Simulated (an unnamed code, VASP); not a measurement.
# Cross-check of SnC2 between VASP and the unnamed code, part 2 of 2

One calculation is typed for both programs; each brings its own data sets and cutoff. How far apart do they land? The cell is invented: As first built, before any earlier steps moved the atoms: it takes the CaC2 structure with some of its atoms replaced by other elements, volume scaled by an estimate. It may not be a known or stable phase. The cell comes out of the VASP series on this material, whose earlier steps may have relaxed, scaled or displaced it; both programs get it as it stands.

VASP 6.6.1 and the unnamed code.

So far. Step 2 (VASP: band structure, PBE): The run ends at a pressure of 0.22 GPa, with forces up to 0.15 eV/Å.

## 6. VASP: band structure, LDA

Level of this step: LDA; plane waves and PAW (Sn_d, C); invented cell (VASP).

Levels along a path test the potential and the projectors away from the mesh points.

The input, INCAR:

```
SYSTEM = SnC2
PREC = Accurate
ENCUT = 520
EDIFF = 1E-06
NELM = 100
ISMEAR = 0
SIGMA = 0.02
LREAL = .FALSE.
ALGO = Normal
GGA = CA
LORBIT = 11
LWAVE = .FALSE.
LCHARG = .FALSE.
KPAR = 4
```

The input, POSCAR:

```
SnC2
1.0
    1.7380881437      1.0034856749      3.9172199619
   -1.7380881437      1.0034856749      3.9172199619
    0.0000000000     -2.0069713498      3.9172199619
Sn C
1 2
Direct
    0.0000000000      0.0000000000      0.0000000000
    0.5564020805      0.5564020805      0.5564020805
    0.4435979195      0.4435979195      0.4435979195
```

The input, KPOINTS:

```
Automatic mesh
0
Gamma
5 5 5
0 0 0
```

The input, KPOINTS_OPT:

```
Line mode
16
Line-mode
Reciprocal
  0.00000000   0.00000000   0.00000000 GAMMA
  0.50000000   0.00000000   0.00000000 L

  0.50000000   0.00000000   0.00000000 L
  0.50000000   0.21041638  -0.21041638 B1

  0.78958362   0.50000000   0.21041638 B
  0.50000000   0.50000000   0.50000000 Z

  0.50000000   0.50000000   0.50000000 Z
  0.00000000   0.00000000   0.00000000 GAMMA

  0.00000000   0.00000000   0.00000000 GAMMA
  0.35520819   0.00000000  -0.35520819 X

  0.64479181   0.35520819   0.00000000 Q
  0.50000000   0.50000000   0.00000000 F

  0.50000000   0.50000000   0.00000000 F
  0.64479181   0.64479181   0.21041638 P1

  0.64479181   0.64479181   0.21041638 P1
  0.50000000   0.50000000   0.50000000 Z

  0.50000000   0.00000000   0.00000000 L
  0.78958362   0.35520819   0.35520819 P
```

PAW data sets: Sn_d and C (PBE family, release 64).

The run is started by

```
mpirun -np 4 vasp_std
```

Numbers of over 12 decimals in the logs are rounded to 6 here.

The program printed:

```text
[banner, memory and clock lines left out]
running    4 mpi-ranks, on    1 nodes
[...]
|                                                                             |
|               ----> ADVICE to this user running VASP <----                  |
|                                                                             |
|     You enforced a specific xc type in the INCAR file but a different       |
|     [... a line on the potential file left out ...]
|     I HOPE YOU KNOW WHAT YOU ARE DOING!                                     |
|                                                                             |

 LDA part: xc-table for (Slater(with rela. corr.)+CA(PZ))
 , standard interpolation
 POSCAR, INCAR and KPOINTS ok, starting setup
[...]
entering main loop
       N       E                     dE             d eps       ncg     rms          rms(c)
DAV:   1     0.151663023697E+03    0.15166E+03   -0.11589E+04   570   0.203E+03
DAV:   2    -0.983311306308E+01   -0.16150E+03   -0.15927E+03   633   0.438E+02
[...]
DAV:  11    -0.217761537697E+02    0.10050E-05   -0.48870E-05   753   0.716E-02    0.184E-02
DAV:  12    -0.217761533320E+02    0.43767E-06   -0.69509E-06   654   0.496E-02
   1 F= -.21776153E+02 E0= -.21775938E+02  d E =-.429836E-03
 Start KPOINTS_OPT (optional k-point list driver)
k-point batch [1-19\144]
       N       E                     dE             ncg
DAV:   1     0.747245034923E+03   -0.73149E+04      584
DAV:   2    -0.216829068435E+04   -0.29155E+04      619
DAV:   3    -0.242850643460E+04   -0.26022E+03      682
DAV:   4    -0.243628750539E+04   -0.77811E+01      682
DAV:   5    -0.243655294281E+04   -0.26544E+00      848
DAV:   6    -0.243655726232E+04   -0.43195E-02      735
DAV:   7    -0.243655742045E+04   -0.15813E-03      879
DAV:   8    -0.243655742131E+04   -0.86029E-06      610
[...]
k-point batch [134-144\144]
       N       E                     dE             ncg
DAV:   1     0.571707049322E+04   -0.88206E+04      330
DAV:   2     0.407398904423E+04   -0.16431E+04      407
DAV:   3     0.396232055098E+04   -0.11167E+03      400
DAV:   4     0.395933274896E+04   -0.29878E+01      422
DAV:   5     0.395925075828E+04   -0.81991E-01      432
DAV:   6     0.395924755871E+04   -0.31996E-02      477
DAV:   7     0.395924753889E+04   -0.19818E-04      452
DAV:   8     0.395924753863E+04   -0.25984E-06      340
```

Parts of OUTCAR (step 6):

```text
  Total       -1.8485335     -1.8485336     -1.6193629      0.0000000     -0.0000000      0.0000000
  in kB      -72.2479827    -72.2479852    -63.2910908      0.0000000     -0.0000000      0.0000000
  external PRESSURE =     -69.2623529 kB  Pullay stress =       0.0000000 kB

 POSITION                                       TOTAL-FORCE (eV/Angst)
 -----------------------------------------------------------------------------------
      0.00000      0.00000      0.00000         0.000000      0.000000      0.000000
      0.00000      0.00000      6.53865         0.000000     -0.000000     -0.373759
      0.00000      0.00000      5.21301         0.000000     -0.000000      0.373759
 -----------------------------------------------------------------------------------
    total drift:                               -0.000000     -0.000000     -0.000000

  FREE ENERGIE OF THE ION-ELECTRON SYSTEM (eV)
  ---------------------------------------------------
  free  energy   TOTEN  =       -21.7761533320 eV

  energy  without entropy=      -21.7757234955  energy(sigma->0) =      -21.77593841

[... 2 parts as in an earlier step ...]

[... 1 further part left out ...]
[key lines of the parts left out:]
E-fermi :   6.7048
```

The PAW data sets were made with PBE, though LDA sets exist; this is a small mismatch. At this level the cell is under a tension of 6.9 GPa, so at these settings it is away from equilibrium.

## 7. The unnamed code: band structure, LDA

The same cell, functional (in two slightly different forms), mesh and smearing now go to the unnamed code, which takes its cutoff from its data sets.

The cell comes out of the VASP series on this material, whose earlier steps may have relaxed, scaled or displaced it; both programs get it as it stands.

The input, input.yaml:

```yaml
crystal:
  lattice:
    - [1.7380881437, 1.0034856749, 3.9172199619]
    - [-1.7380881437, 1.0034856749, 3.9172199619]
    - [0.0, -2.0069713498, 3.9172199619]
  atoms:
    - { symbol: Sn, position: [0.0, 0.0, 0.0] }
    - { symbol: C, position: [0.5564020805, 0.5564020805, 0.5564020805] }
    - { symbol: C, position: [0.4435979195, 0.4435979195, 0.4435979195] }
hamiltonian:
  xc: lda
  pseudopotentials: { kind: paw }
kpoints:
  mp_grid: { grid: [5, 5, 5] }
  band_path:
    path:
      - [0.0, 0.0, 0.0]
      - [0.13333, 0.0, 0.0]
      - [0.3, 0.0, 0.0]
      - [0.46667, 0.0, 0.0]
      - [0.5, 0.04208, -0.04208]
      - [0.5, 0.11222, -0.11222]
      - [0.5, 0.18236, -0.18236]
      - [0.75097, 0.5, 0.24903]
      - [0.65444, 0.5, 0.34556]
      - [0.55792, 0.5, 0.44208]
      - [0.46667, 0.46667, 0.46667]
      - [0.3, 0.3, 0.3]
      - [0.13333, 0.13333, 0.13333]
      - [0.0, 0.0, 0.0]
      - [0.1184, 0.0, -0.1184]
      - [0.21312, 0.0, -0.21312]
      - [0.33153, 0.0, -0.33153]
      - [0.61583, 0.38417, 0.0]
      - [0.56757, 0.43243, 0.0]
      - [0.51931, 0.48069, 0.0]
      - [0.51931, 0.51931, 0.02806]
      - [0.56757, 0.56757, 0.09819]
      - [0.61583, 0.61583, 0.16833]
      - [0.63514, 0.63514, 0.22972]
      - [0.58688, 0.58688, 0.32625]
      - [0.53861, 0.53861, 0.42278]
      - [0.5, 0.0, 0.0]
      - [0.59653, 0.1184, 0.1184]
      - [0.69306, 0.23681, 0.23681]
      - [0.78958, 0.35521, 0.35521]
    npoints: 1
scf:
  occupations: { method: gaussian, width: 0.02 }
  n_extra_bands: 7
output:
  forces: true
  stress: true
  eigenvalues: true
  write_density: true
  write_potential: true
  elf: true
  volumetric_format: npy
```

The run is started by

```
dft run input.yaml --threads 2 --pin off --max-ram 4608MiB --backend cpu --events-out ev --progress --plain --runs-dir out
```

The program printed:

```text
[...]
Crystal: 3 atoms, lattice volume = 40.993 Å³
Basis set: ecut = 420 eV, 793 PW (Γ)
Bands: 18, of which v1, the nominal top of the filled ones, is band 11 counted from 1 (10 counted from 0)
Symmetry: 12 space group operations
[...]
k-points: 19 of 125
[...]
k-point 0: bands = [... 7 lower, 3.1106, 7.2371, 7.2371, 13.0537, 13.0537, 13.2701, 15.1351, 16.6303, ... 3 higher]
  k-point 1: bands = [... 7 lower, 3.7214, 6.1168, 7.2003, 10.8067, 11.4627, 12.7215, 15.4464, 17.9021, ... 3 higher]
  k-point 2: bands = [... 7 lower, 4.1835, 4.7796, 7.2362, 9.2309, 9.8275, 11.3196, 14.7076, 17.6931, ... 3 higher]
  k-point 18: bands = [... 7 lower, 5.4204, 6.8421, 7.0450, 9.4646, 11.9303, 13.8339, 15.2245, 15.5447, ... 3 higher]
[key lines of the parts left out:]
SCF converged after 6 iterations
Free energy (F): -6362.472265 eV
Fermi energy:    9.499228 eV
P = ⅓ Tr σ = -7.2106 GPa (-72.106 kbar)
```

Run time: 0.8 s. Hardware: 2 threads of Arm Neoverse V2, shared host; peak memory 0.28 GiB.

## 8. Differences

What differs besides the data sets and the points named for the pairs above, as far as they apply: the two LDA forms differ slightly; the unnamed code makes its cores anew for this functional, VASP keeps those of its PBE data sets. Total energies have different zeros and are not compared.

Compared:

```
      quantity  unnamed  VASP  difference
pressure (GPa)   -7.21  -6.93       -0.28
```

Forces (eV/Å; atoms numbered as in POSCAR):

```
atom       unnamed x, y, z          VASP x, y, z
 Sn1   0.000, 0.000, 0.000   0.000, 0.000, 0.000
  C2  0.000, 0.000, -0.521  0.000, 0.000, -0.374
  C3   0.000, 0.000, 0.521   0.000, 0.000, 0.374
```

The forces differ by 70 meV/Å r.m.s., which is 39.5 % of the r.m.s. force of 0.18 eV/Å (both taken over all components). Levels from 3 eV below to 2 eV above the Fermi level differ by 10 meV r.m.s. and 25 meV at most; each VASP level is matched to the nearest of the unnamed code, which flatters the figure a little. The unnamed code's pressure holds a Pulay correction of 0.37 GPa; VASP's holds none.

## 9. What moves the difference

The difference is large enough to ask for its cause, so further runs change the set-up of one program at a time, as the table lists.

```
                                                           run  r.m.s. force difference (meV/Å)
                                                      as above                               70
cores kept as stored, as VASP does, whose cores stay as stored                               51
                      unnamed's larger PAW set (cutoff 800 eV)                               65
                   norm-conserving potentials (cutoff 1116 eV)                               10
```

Wall times of the further runs, in the table's order: the unnamed code 0.76 s, the unnamed code 2.2 s and the unnamed code 1.8 s, on 2 threads of Arm Neoverse V2, shared host.

## 10. The unnamed code: band structure, r2SCAN

The same path points are solved in both programs, so levels can be compared one by one.

The cell comes out of the VASP series on this material, whose earlier steps may have relaxed, scaled or displaced it; both programs get it as it stands.

Edit input.yaml of step 7 so:

```diff
@@ -10,3 +10,3 @@
 hamiltonian:
-  xc: lda
+  xc: r2scan
   pseudopotentials: { kind: paw }
```

The program printed:

```text
[...]
Crystal: 3 atoms, lattice volume = 40.993 Å³
Basis set: ecut = 500 eV, 1029 PW (Γ), exchange–correlation on 144×144×144 points (64 copies of the dense FFT grid, shifted against one another)
Bands: 18, of which v1, the nominal top of the filled ones, is band 11 counted from 1 (10 counted from 0)
Symmetry: 12 space group operations
[...]
k-points: 19 of 125
[...]
k-point 0: bands = [... 7 lower, 2.6252, 7.3296, 7.3296, 13.4819, 13.4819, 13.8259, 15.8293, 17.4779, ... 3 higher]
  k-point 1: bands = [... 7 lower, 3.3150, 6.1621, 7.2934, 11.1750, 11.8480, 13.3614, 16.1744, 18.7382, ... 3 higher]
  k-point 2: bands = [... 7 lower, 4.0968, 4.5277, 7.3315, 9.5119, 10.1483, 11.9594, 15.4006, 18.4936, ... 3 higher]
  k-point 18: bands = [... 7 lower, 5.4829, 6.8470, 7.1333, 9.7421, 12.3504, 14.5044, 15.9650, 16.2792, ... 3 higher]
[key lines of the parts left out:]
SCF converged after 6 iterations
Free energy (F): -6539.066604 eV
Fermi energy:    9.763900 eV
P = ⅓ Tr σ = -3.3091 GPa (-33.091 kbar)
```

It took 2.3 s on 2 threads; peak memory 0.49 GiB.

## 11. VASP: band structure, r2SCAN

The same cell, functional, mesh and smearing now go to VASP, with its own data sets and cutoff.

Edit INCAR of step 6 so:

```diff
@@ -9,3 +9,4 @@
 ALGO = Normal
-GGA = CA
+METAGGA = R2SCAN
+LASPH = .TRUE.
 LORBIT = 11
```

POSCAR is that of step 6.

KPOINTS is that of step 6.

KPOINTS_OPT is that of step 6.

The run is started by

```
mpirun -np 4 vasp_std
```

The program printed:

```text
[banner, memory and clock lines left out]
running    4 mpi-ranks, on    1 nodes
[...]
[... a notice as in an earlier step ...]

 LDA part: xc-table for (None), standard interpolation
 POSCAR, INCAR and KPOINTS ok, starting setup
[...]
entering main loop
       N       E                     dE             d eps       ncg     rms          rms(c)
DAV:   1     0.131529877665E+03    0.13153E+03   -0.11867E+04   570   0.209E+03
DAV:   2    -0.338831254331E+02   -0.16541E+03   -0.16313E+03   640   0.449E+02
DAV:   3    -0.472412259912E+02   -0.13358E+02   -0.13275E+02   717   0.113E+02
DAV:   4    -0.475937753874E+02   -0.35255E+00   -0.35239E+00   682   0.197E+01
[...]
DAV:  11    -0.417221263896E+02   -0.35685E-04   -0.17397E-04   759   0.132E-01    0.264E-02
DAV:  12    -0.417221204451E+02    0.59445E-05   -0.71915E-05   710   0.142E-01    0.802E-03
DAV:  13    -0.417221206809E+02   -0.23582E-06   -0.23169E-06   538   0.159E-02
   1 F= -.41722121E+02 E0= -.41721893E+02  d E =-.454525E-03
 Start KPOINTS_OPT (optional k-point list driver)
k-point batch [1-19\144]
       N       E                     dE             ncg
DAV:   1     0.715656300127E+03   -0.73465E+04      577
DAV:   2    -0.233490992049E+04   -0.30506E+04      633
DAV:   3    -0.259861055703E+04   -0.26370E+03      696
DAV:   4    -0.260544693952E+04   -0.68364E+01      647
DAV:   5    -0.260566622481E+04   -0.21929E+00      855
DAV:   6    -0.260567138448E+04   -0.51597E-02      731
DAV:   7    -0.260567143985E+04   -0.55367E-04      876
DAV:   8    -0.260567144051E+04   -0.65719E-06      573
[...]
k-point batch [134-144\144]
       N       E                     dE             ncg
DAV:   1     0.568127903785E+04   -0.88564E+04      330
DAV:   2     0.397650431167E+04   -0.17048E+04      407
DAV:   3     0.386158885298E+04   -0.11492E+03      407
DAV:   4     0.385905127967E+04   -0.25376E+01      407
DAV:   5     0.385895498634E+04   -0.96293E-01      462
DAV:   6     0.385895154072E+04   -0.34456E-02      454
DAV:   7     0.385895151268E+04   -0.28038E-04      483
DAV:   8     0.385895151239E+04   -0.29084E-06      340
```

OUTCAR, selected parts (step 11):

```text
  Total       -0.8701258     -0.8701259     -0.5932923      0.0000000      0.0000000      0.0000000
  in kB      -34.0079507    -34.0079519    -23.1882024      0.0000000      0.0000000      0.0000000
  external PRESSURE =     -30.4013683 kB  Pullay stress =       0.0000000 kB

 POSITION                                       TOTAL-FORCE (eV/Angst)
 -----------------------------------------------------------------------------------
      0.00000      0.00000      0.00000         0.000000     -0.000000     -0.000000
      0.00000      0.00000      6.53865         0.000000     -0.000000     -0.250825
      0.00000      0.00000      5.21301         0.000000      0.000000      0.250825
 -----------------------------------------------------------------------------------
    total drift:                               -0.000000     -0.000000     -0.000000

  FREE ENERGIE OF THE ION-ELECTRON SYSTEM (eV)
  ---------------------------------------------------
  free  energy   TOTEN  =       -41.7221206809 eV

  energy  without entropy=      -41.7216661558  energy(sigma->0) =      -41.72189342

[... 2 parts as in an earlier step ...]

[... 1 further part left out ...]
[key lines of the parts left out:]
E-fermi :   6.9459
```

At this level the cell is under a tension of 3.0 GPa, so at these settings it is away from equilibrium.

## 12. Side by side

What differs besides the data sets and the points named for the pairs above, as far as they apply: VASP keeps PBE cores, the unnamed code makes them for the functional; the cutoff is 500 eV in the unnamed code and 520 eV in VASP. Total energies have different zeros and are not compared.

Both answers:

```
      quantity  unnamed  VASP  difference
pressure (GPa)   -3.31  -3.04       -0.27
```

Forces (eV/Å; atoms numbered as in POSCAR):

```
atom       unnamed x, y, z          VASP x, y, z
 Sn1   0.000, 0.000, 0.000   0.000, 0.000, 0.000
  C2  0.000, 0.000, -0.362  0.000, 0.000, -0.251
  C3   0.000, 0.000, 0.362   0.000, 0.000, 0.251
```

The forces differ by 52 meV/Å r.m.s., which is 44.4 % of the r.m.s. force of 0.12 eV/Å (both taken over all components). Levels from 3 eV below to 2 eV above the Fermi level differ by 4 meV r.m.s. and 7 meV at most; each VASP level is matched to the nearest of the unnamed code, which flatters the figure a little.

## 13. Looking for the cause

The difference is large enough to ask for its cause, so further runs change the set-up of one program at a time, as the table lists.

```
                                        run  r.m.s. force difference (meV/Å)
                                   as above                               52
         cores kept as stored, as VASP does                               63
   unnamed's larger PAW set (cutoff 800 eV)                               57
norm-conserving potentials (cutoff 1220 eV)                               53
```

Wall times of the further runs, in the table's order: the unnamed code 2.1 s, the unnamed code 4.7 s and the unnamed code 7.8 s, on 2 threads of Arm Neoverse V2, shared host.

## 14. Results

```yaml
r_m_s_force_difference_band_structure_pbe: 45 meV/Å
r_m_s_force_difference_band_structure_lda: 70 meV/Å
r_m_s_force_difference_band_structure_r2scan: 52 meV/Å
```

**Reading.** The r.m.s. force difference is 70 meV/Å (band structure, LDA), beyond the 12 meV/Å picked in this series as the mark of a large difference. For band structure, PBE: no further run halves the r.m.s. force difference; only the unnamed code's side was varied, and the unnamed code's runs with other potentials lie closer to each other than to VASP, which for this quantity points to VASP's side; this was not tested here. For band structure, LDA: with norm-conserving potentials (cutoff 1116 eV) the r.m.s. force difference shrinks in size, from 70 to 10 meV/Å. For band structure, r2SCAN: no further run halves the r.m.s. force difference; only the unnamed code's side was varied, and the unnamed code's runs with other potentials lie closer to each other than to VASP, which for this quantity points to VASP's side; this was not tested here. 11 further runs on this material are not shown. Differences of this kind measure data sets and numerical settings, not the functional's error against experiment.

[Lines on the potential files, build, host, timing and source positions are cut from VASP's logs without a mark.]

[Logs are printed without paths, hosts, clocks, repeated set-up lines and the standing remarks that a program may print on its own settings, such as how far it seeks lower states.]

[Hosts, paths, dates, database ids (printed as entryN), source tags and the programs' standing remarks are cut or masked in the printed files.]
